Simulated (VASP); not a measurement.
# LuBrO (P4/nmm) in VASP: single point with r2SCAN

Aim: the single point of LuBrO with r2SCAN.

Program: VASP 6.6.1. These are calculated values, not measurements. Logs are shortened: lines on timing, memory, paths and dates and some standing lists are left out, and cuts for length are marked.

## (1) Starting point

It takes space group P4/nmm (No. 129, tetragonal). The conventional cell has a = 3.743 Å, b = 3.743 Å, c = 8.305 Å, α = 90.00°, β = 90.00°, γ = 90.00°. Lu (site symmetry 4mm) has 4 O at 2.17 Å as nearest neighbours. Around Br (site symmetry 4mm) lie 4 Lu at 3.10 Å and 4 O at 3.31 Å. Around O (site symmetry -4m2) lie 4 Lu at 2.17 Å.

## (2) Single point, r2SCAN

Input file POSCAR:

```
LuBrO
1.0
    3.7425368100      0.0000000000      0.0000000000
    0.0000000000      3.7425368100      0.0000000000
    0.0000000000      0.0000000000      8.3050397100
Lu Br O
2 2 2
Direct
    0.7500000000      0.7500000000      0.3672400000
    0.2500000000      0.2500000000      0.6327600000
    0.2500000000      0.2500000000      0.1718000000
    0.7500000000      0.7500000000      0.8282000000
    0.7500000000      0.2500000000      0.5000000000
    0.2500000000      0.7500000000      0.5000000000
```

Input file INCAR.step1:

```
SYSTEM = LuBrO
PREC     = Accurate       ! precision mode
ENCUT    = 520            ! plane-wave cutoff, eV
ISMEAR   = -1             ! smearing method
SIGMA    = 0.1            ! smearing width, eV
LREAL    = .FALSE.        ! projectors in reciprocal space
LASPH    = .TRUE.         ! aspherical terms in the spheres
NELM     = 100            ! most SCF steps
NBANDS   = 47             ! bands
GGA      = PE             ! functional
ALGO     = Normal         ! electronic algorithm
EDIFF    = 1E-4           ! SCF threshold, eV
LWAVE    = .TRUE.         ! write WAVECAR
LCHARG   = .FALSE.        ! write CHGCAR
```

Input file INCAR.step2:

```
SYSTEM = LuBrO
PREC     = Accurate       ! precision mode
ENCUT    = 520            ! plane-wave cutoff, eV
EDIFF    = 1E-6           ! SCF threshold, eV
ISMEAR   = -1             ! smearing method
SIGMA    = 0.1            ! smearing width, eV
LREAL    = .FALSE.        ! projectors in reciprocal space
LASPH    = .TRUE.         ! aspherical terms in the spheres
NELM     = 100            ! most SCF steps
ALGO     = Normal         ! electronic algorithm
ISIF     = 2              ! what is computed and relaxed
LWAVE    = .FALSE.        ! write WAVECAR
LCHARG   = .TRUE.         ! write CHGCAR
METAGGA  = R2SCAN         ! meta-GGA
LMIXTAU  = .TRUE.       
LELF     = .TRUE.         ! ELF
LVHAR    = .TRUE.       
NBANDS   = 47             ! bands
ISTART   = 1
```

Input file KPOINTS:

```
Automatic mesh
0
G
  7 7 3
  0 0 0
```

Potentials or basis: VASP PAW PBE potentials, release 64 (Lu, Br, O).

Launch:

```sh
cat potpaw_PBE.64/Lu/POTCAR potpaw_PBE.64/Br/POTCAR potpaw_PBE.64/O/POTCAR > POTCAR
cp INCAR.step1 INCAR
mpirun -np 1 vasp_std > vasp.out
cp INCAR.step2 INCAR
mpirun -np 1 vasp_std > vasp.out
```

OUTCAR:

```text
SYSTEM = LuBrO
   PREC = Accurate
   ENCUT = 520
   EDIFF = 1E-6
   ISMEAR = -1
   LREAL = .FALSE.
   LASPH = .TRUE.
   NELM = 100
   ISIF = 2
   METAGGA = R2SCAN
   ISTART = 1

 ion  position               nearest neighbor table
   1  0.750  0.750  0.367-   5 2.17   6 2.17   5 2.17   6 2.17   3 3.10   3 3.10   3 3.10   3 3.10
                             2 3.44   2 3.44   2 3.44   2 3.44
   2  0.250  0.250  0.633-   5 2.17   6 2.17   6 2.17   5 2.17   4 3.10   4 3.10   4 3.10   4 3.10
                             1 3.44   1 3.44   1 3.44   1 3.44
   3  0.250  0.250  0.172-   1 3.10   1 3.10   1 3.10   1 3.10
   4  0.750  0.750  0.828-   2 3.10   2 3.10   2 3.10   2 3.10
   5  0.750  0.250  0.500-   1 2.17   2 2.17   1 2.17   2 2.17
   6  0.250  0.750  0.500-   1 2.17   2 2.17   2 2.17   1 2.17

  LATTYP: Found a simple tetragonal cell.
 ALAT       =     3.7425368100
 C/A-ratio  =     2.2190936607

  Lattice vectors:

 A1 = (   3.7425368100,   0.0000000000,   0.0000000000)
 A2 = (   0.0000000000,   3.7425368100,   0.0000000000)
 A3 = (   0.0000000000,   0.0000000000,   8.3050397100)

Analysis of symmetry for initial positions (statically):
=====================================================================
 Subroutine PRICEL returns:
 Original cell was already a primitive cell.

 Routine SETGRP: Setting up the symmetry group for a
 simple tetragonal supercell.

 Subroutine GETGRP returns: Found 16 space group operations
 (whereof  4 operations were pure point group operations)
 out of a pool of 16 trial point group operations.

The static configuration has the point symmetry C_2h.
 The point group associated with its full space group is D_4h.

Analysis of symmetry for dynamics (positions and initial velocities):
=====================================================================
 Subroutine PRICEL returns:
 Original cell was already a primitive cell.

 Routine SETGRP: Setting up the symmetry group for a
 simple tetragonal supercell.

 Subroutine GETGRP returns: Found 16 space group operations
 (whereof  4 operations were pure point group operations)
 out of a pool of 16 trial point group operations.

The dynamic configuration has the point symmetry C_2h.
 The point group associated with its full space group is D_4h.

 Subroutine INISYM returns: Found 16 space group operations
 (whereof  4 operations are pure point group operations),
 and found     1 'primitive' translations

----------------------------------------------------------------------------------------

                                     Primitive cell

  volume of cell :     116.3252

  direct lattice vectors                    reciprocal lattice vectors
     3.742536810  0.000000000  0.000000000     0.267198441  0.000000000  0.000000000
     0.000000000  3.742536810  0.000000000     0.000000000  0.267198441  0.000000000
     0.000000000  0.000000000  8.305039710     0.000000000  0.000000000  0.120408816

  length of vectors
     3.742536810  3.742536810  8.305039710     0.267198441  0.267198441  0.120408816

  position of ions in fractional coordinates (direct lattice)
     0.750000000  0.750000000  0.367240000
     0.250000000  0.250000000  0.632760000
     0.250000000  0.250000000  0.171800000
     0.750000000  0.750000000  0.828200000
     0.750000000  0.250000000  0.500000000
     0.250000000  0.750000000  0.500000000

  ion indices of the primitive-cell ions
   primitive index   ion index
                 1           1
                 2           2
                 3           3
                 4           4
                 5           5
                 6           6

----------------------------------------------------------------------------------------

 KPOINTS: Automatic mesh

Automatic generation of k-mesh.
 Grid dimensions read from file:
 generate k-points for:    7    7    3

 Generating k-lattice:

  Cartesian coordinates                     Fractional coordinates (reciprocal lattice)
     0.038171206  0.000000000  0.000000000     0.142857143  0.000000000  0.000000000
     0.000000000  0.038171206  0.000000000     0.000000000  0.142857143  0.000000000
     0.000000000  0.000000000  0.040136272     0.000000000  0.000000000  0.333333333

  Length of vectors
     0.038171206  0.038171206  0.040136272

  Shift w.r.t. Gamma in fractional coordinates (k-lattice)
     0.000000000  0.000000000  0.000000000

 Subroutine IBZKPT returns following result:
 ===========================================

 Found     20 irreducible k-points:

 Following reciprocal coordinates:
            Coordinates               Weight
  0.000000  0.000000  0.000000      1.000000
  0.142857  0.000000  0.000000      4.000000
  0.285714  0.000000  0.000000      4.000000
  0.428571  0.000000  0.000000      4.000000
  0.142857  0.142857  0.000000      4.000000
  0.285714  0.142857  0.000000      8.000000
[... 12 lines left out ...]
  0.428571  0.285714  0.333333     16.000000
  0.428571  0.428571  0.333333      8.000000
   k-points           NKPTS =     20   k-points in BZ     NKDIM =     20   number of bands    NBANDS=     47
   number of dos      NEDOS =    301   number of ions     NIONS =      6
   total plane-waves  NPLWV =  50176
   dimension x,y,z NGX =    28 NGY =   28 NGZ =   64
   dimension x,y,z NGXF=    56 NGYF=   56 NGZF=  128
   ions per type =               2   2   2
   NGX,Y,Z   is equivalent  to a cutoff of  12.44, 12.44, 12.81 a.u.
   NGXF,Y,Z  is equivalent  to a cutoff of  24.88, 24.88, 25.62 a.u.
 SYSTEM =  LuBrO
   PREC   = accura    normal or accurate (medium, high low for compatibility)
   ISTART =      1    job   : 0-new  1-cont  2-samecut
   ICHARG =      0    charge: 1-file 2-atom 10-const
   ISPIN  =      1    spin polarized calculation?
   LNONCOLLINEAR =      F non collinear calculations
   LSORBIT =      F    spin-orbit coupling
   LASPH  =      T    aspherical Exc in radial PAW
   ENCUT  =  520.0 eV  38.22 Ry    6.18 a.u.   6.96  6.96 15.44*2*pi/ulx,y,z
   NELM   =    100;   NELMIN=  2; NELMDL=  0     # of ELM steps
   EDIFF  = 0.1E-05   stopping-criterion for ELM
   LREAL  =      F    real-space projection
   EDIFFG = 0.1E-04   stopping-criterion for IOM
   NSW    =      0    number of steps for IOM
   IBRION =     -1    ionic relax: 0-MD 1-quasi-New 2-CG
   NFREE  =      0    steps in history (QN), initial steepest desc. (CG)
   ISIF   =      2    stress and relaxation
   ISYM   =      2    0-nonsym 1-usesym 2-fastsym
   POTIM  = 0.5000    time-step for ionic-motion
   TEBEG  =    0.0;   TEEND  =   0.0 temperature during run
   PSTRESS=    0.0 pullay stress
   NELECT =      76.0000    total number of electrons
   NUPDOWN=      -1.0000    fix difference up-down
   EMIN   =  10.00;   EMAX   =-10.00  energy-range for DOS
   EFERMI =   0.00;   METHOD = LEGACY
   ISMEAR =    -1;   SIGMA  =   0.10  broadening in eV -4-tet -1-fermi 0-gaus
   EFERMI_NEDOS =   21; number of points for ismear=-14 and -15
   IALGO  =     38    algorithm
   IMIX   =      4    mixing-type and parameters
     AMIX     =   0.40;   BMIX     =  1.00
     AMIX_MAG =   1.60;   BMIX_MAG =  1.00
  volume/ion in A,a.u.               =      19.39       130.83
  Fermi-wavevector in a.u.,A,eV,Ry     =   1.420544  2.684439 27.455818  2.017946
  Thomas-Fermi vector in A             =   2.541448
   LORBIT       =      0    0 simple, 1 ext, 2 COOP (PROOUT), +10 PAW based schemes
   METAGGA = R2SCAN    functional components
   LHFCALC =     F    Hartree Fock is set to
   AEXX    =    0.0000 exact exchange contribution
   IVDW    =     0    specifies the selected vdW correction
   LEPSILON=     F    determine dielectric tensor
   LRPA    =     F    only Hartree local field effects (RPA)
 non-spin polarized calculation
  energy-cutoff  :      520.00
  volume of cell :      116.33
 maximum number of plane-waves:      3150
 NGX is ok and might be reduce to    28
   NGX = 13   NGY = 13   NGZ = 31

 number of electron      75.9999997 magnetization

 Free energy of the ion-electron system (eV)
  ---------------------------------------------------
  ext. energy  EPLUGINS =         0.00000000
  ---------------------------------------------------
  free energy    TOTEN  =      -133.42294122 eV

  energy without entropy =     -133.42294122  energy(sigma->0) =     -133.42294122

 E-fermi :   3.0498     XC(G=0): -10.8249

 val. band max:        0.8222592360   @ k =   0.0000   0.0000   0.0000
 cond. band min:       5.6109126193   @ k =   0.0000   0.0000   0.0000
 fundamental gap:      4.7886533833
 Fermi energy:         3.0498436156

 k-point     1 :       0.0000    0.0000    0.0000
  band No.  band energies     occupation
      1     -54.4975      2.00000
      2     -54.4691      2.00000
      3     -25.0897      2.00000
      4     -24.5910      2.00000
      5     -24.5910      2.00000
      6     -24.5800      2.00000
[... 39 lines left out ...]
     46      10.0026      0.00000
     47      10.2592      0.00000

 k-point     2 :       0.1429    0.0000    0.0000
  band No.  band energies     occupation
      1     -54.4952      2.00000
      2     -54.4696      2.00000
      3     -25.0874      2.00000
      4     -24.6909      2.00000
      5     -24.5800      2.00000
      6     -24.5483      2.00000
[... 39 lines left out ...]
     46       9.4907      0.00000
     47       9.9169      0.00000

 k-point     3 :       0.2857    0.0000    0.0000
  band No.  band energies     occupation
      1     -54.4893      2.00000
      2     -54.4716      2.00000
      3     -25.0852      2.00000
      4     -24.8535      2.00000
      5     -24.5505      2.00000
      6     -24.5434      2.00000
[... 39 lines left out ...]
     46       9.2927      0.00000
     47       9.5501      0.00000

 k-point     4 :       0.4286    0.0000    0.0000
  band No.  band energies     occupation
      1     -54.4820      2.00000
      2     -54.4757      2.00000
      3     -25.0707      2.00000
      4     -24.9982      2.00000
      5     -24.5545      2.00000
      6     -24.5515      2.00000
[... 739 lines left out ...]
     46       9.0693      0.00000
     47       9.4011      0.00000

 k-point    19 :       0.4286    0.2857    0.3333
  band No.  band energies     occupation
      1     -54.4780      2.00000
      2     -54.4740      2.00000
      3     -25.0805      2.00000
      4     -25.0225      2.00000
      5     -24.6848      2.00000
      6     -24.6505      2.00000
[... 39 lines left out ...]
     46       9.2293      0.00000
     47       9.5195      0.00000

 k-point    20 :       0.4286    0.4286    0.3333
  band No.  band energies     occupation
      1     -54.4751      2.00000
      2     -54.4737      2.00000
      3     -25.0965      2.00000
      4     -25.0753      2.00000
      5     -24.6990      2.00000
      6     -24.6845      2.00000
[... 39 lines left out ...]
     46       8.7025      0.00000
     47       9.8895      0.00000

------------------------ aborting loop because EDIFF is reached ----------------------------------------

  FORCE on cell =-STRESS in cart. coord.  units (eV):
  Direction    XX          YY          ZZ          XY          YZ          ZX
  --------------------------------------------------------------------------------------
  -------------------------------------------------------------------------------------
  Total        1.7743179      1.7743179      1.7726613     -0.0000000     -0.0000000      0.0000000
  in kB       24.4381392     24.4381392     24.4153231     -0.0000000     -0.0000000      0.0000000
  external PRESSURE =      24.4305338 kB  Pullay stress =       0.0000000 kB

 VOLUME and BASIS-vectors are now :
 -----------------------------------------------------------------------------
  energy-cutoff  :      520.00
  volume of cell :      116.33
      direct lattice vectors                 reciprocal lattice vectors
     3.742536810  0.000000000  0.000000000     0.267198441  0.000000000  0.000000000
     0.000000000  3.742536810  0.000000000     0.000000000  0.267198441  0.000000000
     0.000000000  0.000000000  8.305039710     0.000000000  0.000000000  0.120408816

 POSITION                                       TOTAL-FORCE (eV/Angst)
 -----------------------------------------------------------------------------------
      2.80690      2.80690      3.04994        -0.000000     -0.000000     -0.318737
      0.93563      0.93563      5.25510         0.000000      0.000000      0.318737
      0.93563      0.93563      1.42681        -0.000000      0.000000     -0.081683
      2.80690      2.80690      6.87823         0.000000     -0.000000      0.081683
      2.80690      0.93563      4.15252        -0.000000      0.000000     -0.000000
      0.93563      2.80690      4.15252        -0.000000      0.000000     -0.000000
 -----------------------------------------------------------------------------------
    total drift:                                0.000000     -0.000000      0.000000

  FREE ENERGIE OF THE ION-ELECTRON SYSTEM (eV)
  ---------------------------------------------------
  free  energy   TOTEN  =      -133.4229412210 eV

  energy  without entropy=     -133.4229412209  energy(sigma->0) =     -133.42294122
```

It took 4.2 min on 1 thread of Intel Xeon Platinum 8488C (Sapphire Rapids), shared host; peak memory 0.29 GiB.

What came out:

```yaml
Free_energy: -133.4229 eV
Pressure: 2.4 GPa
Largest_force: 0.319 eV/Å
Band_gap_on_the_k_mesh: 4.79 eV, direct
```

Forces on the atoms (eV/Å):
```
Lu   0.000  0.000 -0.319
Lu   0.000  0.000  0.319
Br   0.000  0.000 -0.082
Br   0.000  0.000  0.082
O    0.000  0.000  0.000
O    0.000  0.000  0.000
```

Levels at points of the mesh, in eV from the valence-band top:
| k point | band 36 | band 37 | band 38 | band 39 | band 40 | band 41 |
| --- | --- | --- | --- | --- | --- | --- |
| (0.00, 0.00, 0.00) | -0.10 | -0.10 | 0.00 | 4.79 | 5.06 | 6.05 |

Caveat: the PAW data sets were made with another functional, which shifts forces and pressure a little; spin-orbit coupling is left out, which moves the levels of the heavy elements; an odd mesh through Γ misses points on the zone boundary, where band edges often lie.
